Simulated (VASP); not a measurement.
# CaC2 (Immm) in VASP: notebook, part 2 of 2

VASP 6.6.1. The steps go on from the part before.

### Step 5. Single point, r2SCAN

Contents of POSCAR:

```
CaC2
1.0
   -1.9423713391      2.5041276581      2.5208239274
    1.9423713391     -2.5041276581      2.5208239274
    1.9423713391      2.5041276581     -2.5208239274
Ca C
1 2
Direct
    0.0000000000      0.0000000000      0.0000000000
    0.3718310121      0.5000000000      0.8718310121
    0.6281689879      0.5000000000      0.1281689879
```

Contents of INCAR.step1:

```
ALGO = Normal
EDIFF = 1E-4
ENCUT = 520
GGA = PE
ISMEAR = 0
LASPH = T
LCHARG = F
LREAL = F
LWAVE = T
NBANDS = 16
NELM = 100
PREC = Accurate
SIGMA = 0.05
```

Contents of INCAR.step2:

```
ALGO = Normal
EDIFF = 1E-6
ENCUT = 520
ISIF = 2
ISMEAR = 0
ISTART = 1
LASPH = T
LCHARG = F
LMIXTAU = T
LREAL = F
LWAVE = F
METAGGA = R2SCAN
NBANDS = 16
NELM = 100
PREC = Accurate
SIGMA = 0.05
```

Contents of KPOINTS:

```
k-points
0
Gamma
  8 8 8
```

Potentials or basis: VASP PAW PBE potentials, release 64 (Ca_sv, C).

Launch:

```console
> cat potpaw_PBE.64/Ca_sv/POTCAR potpaw_PBE.64/C/POTCAR > POTCAR
> cp INCAR.step1 INCAR
> mpirun -np 1 vasp_std > vasp.out
> cp INCAR.step2 INCAR
> mpirun -np 1 vasp_std > vasp.out
```

OUTCAR:

```text
EDIFF = 1E-6
   ENCUT = 520
   ISIF = 2
   ISMEAR = 0
   ISTART = 1
   LASPH = T
   LREAL = F
   METAGGA = R2SCAN
   NELM = 100
   PREC = Accurate

 ion  position               nearest neighbor table
   1  0.000  0.000  0.000-   3 2.60   2 2.60   3 2.60   2 2.60
   2  0.372  0.500  0.872-   3 1.28   1 2.60   1 2.60
   3  0.628  0.500  0.128-   2 1.28   1 2.60   1 2.60

  LATTYP: Found a body centered orthorhombic cell.
 ALAT       =     3.8847426782
 B/A-ratio  =     1.2892115981
 C/A-ratio  =     1.2978074154

  Lattice vectors:

 A1 = (  -1.9423713391,   2.5041276581,   2.5208239274)
 A2 = (   1.9423713391,  -2.5041276581,   2.5208239274)
 A3 = (   1.9423713391,   2.5041276581,  -2.5208239274)

Analysis of symmetry for initial positions (statically):
=====================================================================
 Subroutine PRICEL returns:
 Original cell was already a primitive cell.

 Routine SETGRP: Setting up the symmetry group for a
 body centered orthorhombic supercell.

 Subroutine GETGRP returns: Found  8 space group operations
 (whereof  8 operations were pure point group operations)
 out of a pool of  8 trial point group operations.

The static configuration has the point symmetry D_2h.

Analysis of symmetry for dynamics (positions and initial velocities):
=====================================================================
 Subroutine PRICEL returns:
 Original cell was already a primitive cell.

 Routine SETGRP: Setting up the symmetry group for a
 body centered orthorhombic supercell.

 Subroutine GETGRP returns: Found  8 space group operations
 (whereof  8 operations were pure point group operations)
 out of a pool of  8 trial point group operations.

The dynamic configuration has the point symmetry D_2h.

 Subroutine INISYM returns: Found  8 space group operations
 (whereof  8 operations are pure point group operations),
 and found     1 'primitive' translations

----------------------------------------------------------------------------------------

                                     Primitive cell

  volume of cell :      49.0446

  direct lattice vectors                    reciprocal lattice vectors
    -1.942371339  2.504127658  2.520823927     0.000000000  0.199670332  0.198347848
     1.942371339 -2.504127658  2.520823927     0.257417307  0.000000000  0.198347848
     1.942371339  2.504127658 -2.520823927     0.257417307  0.199670332  0.000000000

  length of vectors
     4.049446261  4.049446261  4.049446261     0.281442907  0.324970058  0.325778930

  position of ions in fractional coordinates (direct lattice)
     0.000000000  0.000000000  0.000000000
     0.371831012  0.500000000  0.871831012
     0.628168988  0.500000000  0.128168988

  ion indices of the primitive-cell ions
   primitive index   ion index
                 1           1
                 2           2
                 3           3

----------------------------------------------------------------------------------------

 KPOINTS: k-points

Automatic generation of k-mesh.
 Grid dimensions read from file:
 generate k-points for:    8    8    8

 Generating k-lattice:

  Cartesian coordinates                     Fractional coordinates (reciprocal lattice)
     0.000000000  0.024958791  0.024793481     0.125000000  0.000000000  0.000000000
     0.032177163  0.000000000  0.024793481     0.000000000  0.125000000  0.000000000
     0.032177163  0.024958791  0.000000000     0.000000000  0.000000000  0.125000000

  Length of vectors
     0.035180363  0.040621257  0.040722366

  Shift w.r.t. Gamma in fractional coordinates (k-lattice)
     0.000000000  0.000000000  0.000000000

 Subroutine IBZKPT returns following result:
 ===========================================

 Found     95 irreducible k-points:

 Following reciprocal coordinates:
            Coordinates               Weight
  0.000000  0.000000  0.000000      1.000000
  0.125000  0.000000  0.000000      4.000000
  0.250000  0.000000  0.000000      4.000000
  0.375000  0.000000  0.000000      4.000000
  0.500000  0.000000  0.000000      2.000000
  0.000000  0.125000  0.000000      4.000000
[... 16 lines left out ...]
  0.125000  0.375000  0.000000      8.000000
  0.250000  0.375000  0.000000      8.000000
 [... further k-points ...]
   k-points           NKPTS =     95   k-points in BZ     NKDIM =     95   number of bands    NBANDS=     16
   number of dos      NEDOS =    301   number of ions     NIONS =      3
   total plane-waves  NPLWV =  27000
   dimension x,y,z NGX =    30 NGY =   30 NGZ =   30
   dimension x,y,z NGXF=    60 NGYF=   60 NGZF=   60
   ions per type =               1   2
   NGX,Y,Z   is equivalent  to a cutoff of  12.32, 12.32, 12.32 a.u.
   NGXF,Y,Z  is equivalent  to a cutoff of  24.63, 24.63, 24.63 a.u.
 SYSTEM =  unknown system
   PREC   = accura    normal or accurate (medium, high low for compatibility)
   ISTART =      1    job   : 0-new  1-cont  2-samecut
   ICHARG =      0    charge: 1-file 2-atom 10-const
   ISPIN  =      1    spin polarized calculation?
   LNONCOLLINEAR =      F non collinear calculations
   LSORBIT =      F    spin-orbit coupling
   LASPH  =      T    aspherical Exc in radial PAW
   ENCUT  =  520.0 eV  38.22 Ry    6.18 a.u.   7.53  7.53  7.53*2*pi/ulx,y,z
   NELM   =    100;   NELMIN=  2; NELMDL=  0     # of ELM steps
   EDIFF  = 0.1E-05   stopping-criterion for ELM
   LREAL  =      F    real-space projection
   EDIFFG = 0.1E-04   stopping-criterion for IOM
   NSW    =      0    number of steps for IOM
   IBRION =     -1    ionic relax: 0-MD 1-quasi-New 2-CG
   NFREE  =      0    steps in history (QN), initial steepest desc. (CG)
   ISIF   =      2    stress and relaxation
   ISYM   =      2    0-nonsym 1-usesym 2-fastsym
   POTIM  = 0.5000    time-step for ionic-motion
   TEBEG  =    0.0;   TEEND  =   0.0 temperature during run
   PSTRESS=    0.0 pullay stress
   NELECT =      18.0000    total number of electrons
   NUPDOWN=      -1.0000    fix difference up-down
   EMIN   =  10.00;   EMAX   =-10.00  energy-range for DOS
   EFERMI =   0.00;   METHOD = LEGACY
   ISMEAR =     0;   SIGMA  =   0.05  broadening in eV -4-tet -1-fermi 0-gaus
   EFERMI_NEDOS =   21; number of points for ismear=-14 and -15
   IALGO  =     38    algorithm
   IMIX   =      4    mixing-type and parameters
     AMIX     =   0.40;   BMIX     =  1.00
     AMIX_MAG =   1.60;   BMIX_MAG =  1.00
  volume/ion in A,a.u.               =      16.35       110.32
  Fermi-wavevector in a.u.,A,eV,Ry     =   1.172111  2.214968 18.692272  1.373843
  Thomas-Fermi vector in A             =   2.308544
   LORBIT       =      0    0 simple, 1 ext, 2 COOP (PROOUT), +10 PAW based schemes
   METAGGA = R2SCAN    functional components
   LHFCALC =     F    Hartree Fock is set to
   AEXX    =    0.0000 exact exchange contribution
   IVDW    =     0    specifies the selected vdW correction
   LEPSILON=     F    determine dielectric tensor
   LRPA    =     F    only Hartree local field effects (RPA)
 non-spin polarized calculation
 Gauss-broadening in eV      SIGMA  =   0.05
  energy-cutoff  :      520.00
  volume of cell :       49.04
 maximum number of plane-waves:      1359
   NGX = 15   NGY = 15   NGZ = 15

 number of electron      17.9999998 magnetization

 Free energy of the ion-electron system (eV)
  ---------------------------------------------------
  ext. energy  EPLUGINS =         0.00000000
  ---------------------------------------------------
  free energy    TOTEN  =       -27.18917779 eV

  energy without entropy =      -27.18917779  energy(sigma->0) =      -27.18917779

 E-fermi :   0.8488     XC(G=0):  -9.7970

 val. band max:        0.6286606617   @ k =   0.2500  -0.2500   0.2500
 cond. band min:       3.1180011149   @ k =   0.0000   0.0000   0.0000
 fundamental gap:      2.4893404532
 Fermi energy:         0.8488026023

 k-point     1 :       0.0000    0.0000    0.0000
  band No.  band energies     occupation
      1     -39.3845      2.00000
      2     -19.5260      2.00000
      3     -19.5177      2.00000
      4     -19.4282      2.00000
      5     -12.3759      2.00000
      6      -2.0145      2.00000
[... 8 lines left out ...]
     15      10.1443      0.00000
     16      11.7731      0.00000
[... 419 lines left out ...]
 k-point    24 :       0.2500    0.3750    0.0000
  band No.  band energies     occupation
      1     -39.3716      2.00000
      2     -19.6268      2.00000
      3     -19.5694      2.00000
      4     -19.5097      2.00000
      5     -11.8409      2.00000
      6      -3.2242      2.00000
[... 8 lines left out ...]
     15       9.4527      0.00000
     16      10.5783      0.00000

 [... further k-points ...]
[... 5 lines left out ...]
  --------------------------------------------------------------------------------------
  -------------------------------------------------------------------------------------
  Total       -0.7112858     -3.6743116      2.5892795      0.0000000      0.0000000      0.0000000
  in kB      -23.2361130   -120.0315274     84.5859602      0.0000000      0.0000000      0.0000000
  external PRESSURE =     -19.5605601 kB  Pullay stress =       0.0000000 kB

 VOLUME and BASIS-vectors are now :
 -----------------------------------------------------------------------------
  energy-cutoff  :      520.00
  volume of cell :       49.04
      direct lattice vectors                 reciprocal lattice vectors
    -1.942371339  2.504127658  2.520823927     0.000000000  0.199670332  0.198347848
     1.942371339 -2.504127658  2.520823927     0.257417307  0.000000000  0.198347848
     1.942371339  2.504127658 -2.520823927     0.257417307  0.199670332  0.000000000

 POSITION                                       TOTAL-FORCE (eV/Angst)
 -----------------------------------------------------------------------------------
      0.00000      0.00000      0.00000         0.000000      0.000000     -0.000000
      1.94237      1.86222      0.00000        -0.000000      2.207983      0.000000
      0.00000      0.64190      2.52082        -0.000000     -2.207983      0.000000
 -----------------------------------------------------------------------------------
    total drift:                                0.000000      0.000000     -0.000000

  FREE ENERGIE OF THE ION-ELECTRON SYSTEM (eV)
  ---------------------------------------------------
  free  energy   TOTEN  =       -27.1891777856 eV

  energy  without entropy=      -27.1891777856  energy(sigma->0) =      -27.18917779
```

OUTCAR.step1:

```text
EDIFF = 1E-4
   ENCUT = 520
   GGA = PE
   ISMEAR = 0
[... 684 lines left out ...]
      0.00000      0.00000      0.00000         0.000000      0.000000     -0.000000
      1.94237      1.86222      0.00000        -0.000000      1.632675      0.000000
      0.00000      0.64190      2.52082        -0.000000     -1.632675     -0.000000
 -----------------------------------------------------------------------------------
    total drift:                                0.000000      0.000000     -0.000000

  FREE ENERGIE OF THE ION-ELECTRON SYSTEM (eV)
  ---------------------------------------------------
  free  energy   TOTEN  =       -20.2304626798 eV

  energy  without entropy=      -20.2304626798  energy(sigma->0) =      -20.23046268
```

OSZICAR.step1:

```text
N       E                     dE             d eps       ncg     rms          rms(c)
DAV:   1     0.117994163042E+03    0.11799E+03   -0.88706E+03  3040   0.107E+03
DAV:   2    -0.167706432051E+02   -0.13476E+03   -0.12948E+03  3928   0.268E+02
DAV:   3    -0.223882600847E+02   -0.56176E+01   -0.55948E+01  3992   0.539E+01
DAV:   4    -0.226254406730E+02   -0.23718E+00   -0.23709E+00  4920   0.923E+00
DAV:   5    -0.226275738182E+02   -0.21331E-02   -0.21331E-02  3976   0.831E-01    0.851E+00
DAV:   6    -0.203888917985E+02    0.22387E+01   -0.44827E+00  3552   0.111E+01    0.402E+00
DAV:   7    -0.202231248368E+02    0.16577E+00   -0.13121E+00  4296   0.588E+00    0.168E+00
DAV:   8    -0.202369546920E+02   -0.13830E-01   -0.20030E-01  3808   0.282E+00    0.447E-01
DAV:   9    -0.202298087585E+02    0.71459E-02   -0.51681E-02  3984   0.132E+00    0.152E-01
DAV:  10    -0.202303892559E+02   -0.58050E-03   -0.46545E-03  4280   0.392E-01    0.941E-02
DAV:  11    -0.202304992537E+02   -0.11000E-03   -0.19092E-04  4216   0.928E-02    0.525E-02
DAV:  12    -0.202304626798E+02    0.36574E-04   -0.35548E-04  3728   0.121E-01
   1 F= -.20230463E+02 E0= -.20230463E+02  d E =-.425038E-17
```

Run time: 2.2 min. Hardware: 1 thread of Intel Xeon 6975P-C (Granite Rapids), shared host; peak memory 0.22 GiB.

What came out:

```
Free energy            : -27.1892 eV
Pressure               : -2.0 GPa
Largest force          : 2.208 eV/Å
Band gap on the k mesh : 2.49 eV, indirect (least direct gap 2.62 eV)
```

Forces on the atoms (eV/Å):
```
Ca   0.000  0.000  0.000
C    0.000  2.208  0.000
C    0.000 -2.208  0.000
```

Levels at points of the mesh, in eV from the valence-band top:
```tsv
k point	band 6	band 7	band 8	band 9	band 10	band 11	band 12	band 13
(0.00, 0.00, 0.00)	-2.64	-2.14	-0.28	-0.13	2.49	3.83	6.45	6.60
(0.50, 0.00, 0.00)	-4.57	-1.65	-0.91	-0.24	5.19	6.03	6.43	7.71
(0.00, 0.50, 0.00)	-3.74	-2.73	-1.16	-0.78	4.44	7.16	7.56	7.58
(0.50, 0.50, 0.00)	-3.84	-1.23	-0.91	-0.68	2.97	4.40	7.55	8.05
(0.50, 0.50, 0.50)	-3.94	-1.87	-0.88	-0.82	4.99	5.64	6.50	7.91
```

Caveat: the PAW data sets were made with another functional, which shifts forces and pressure a little.
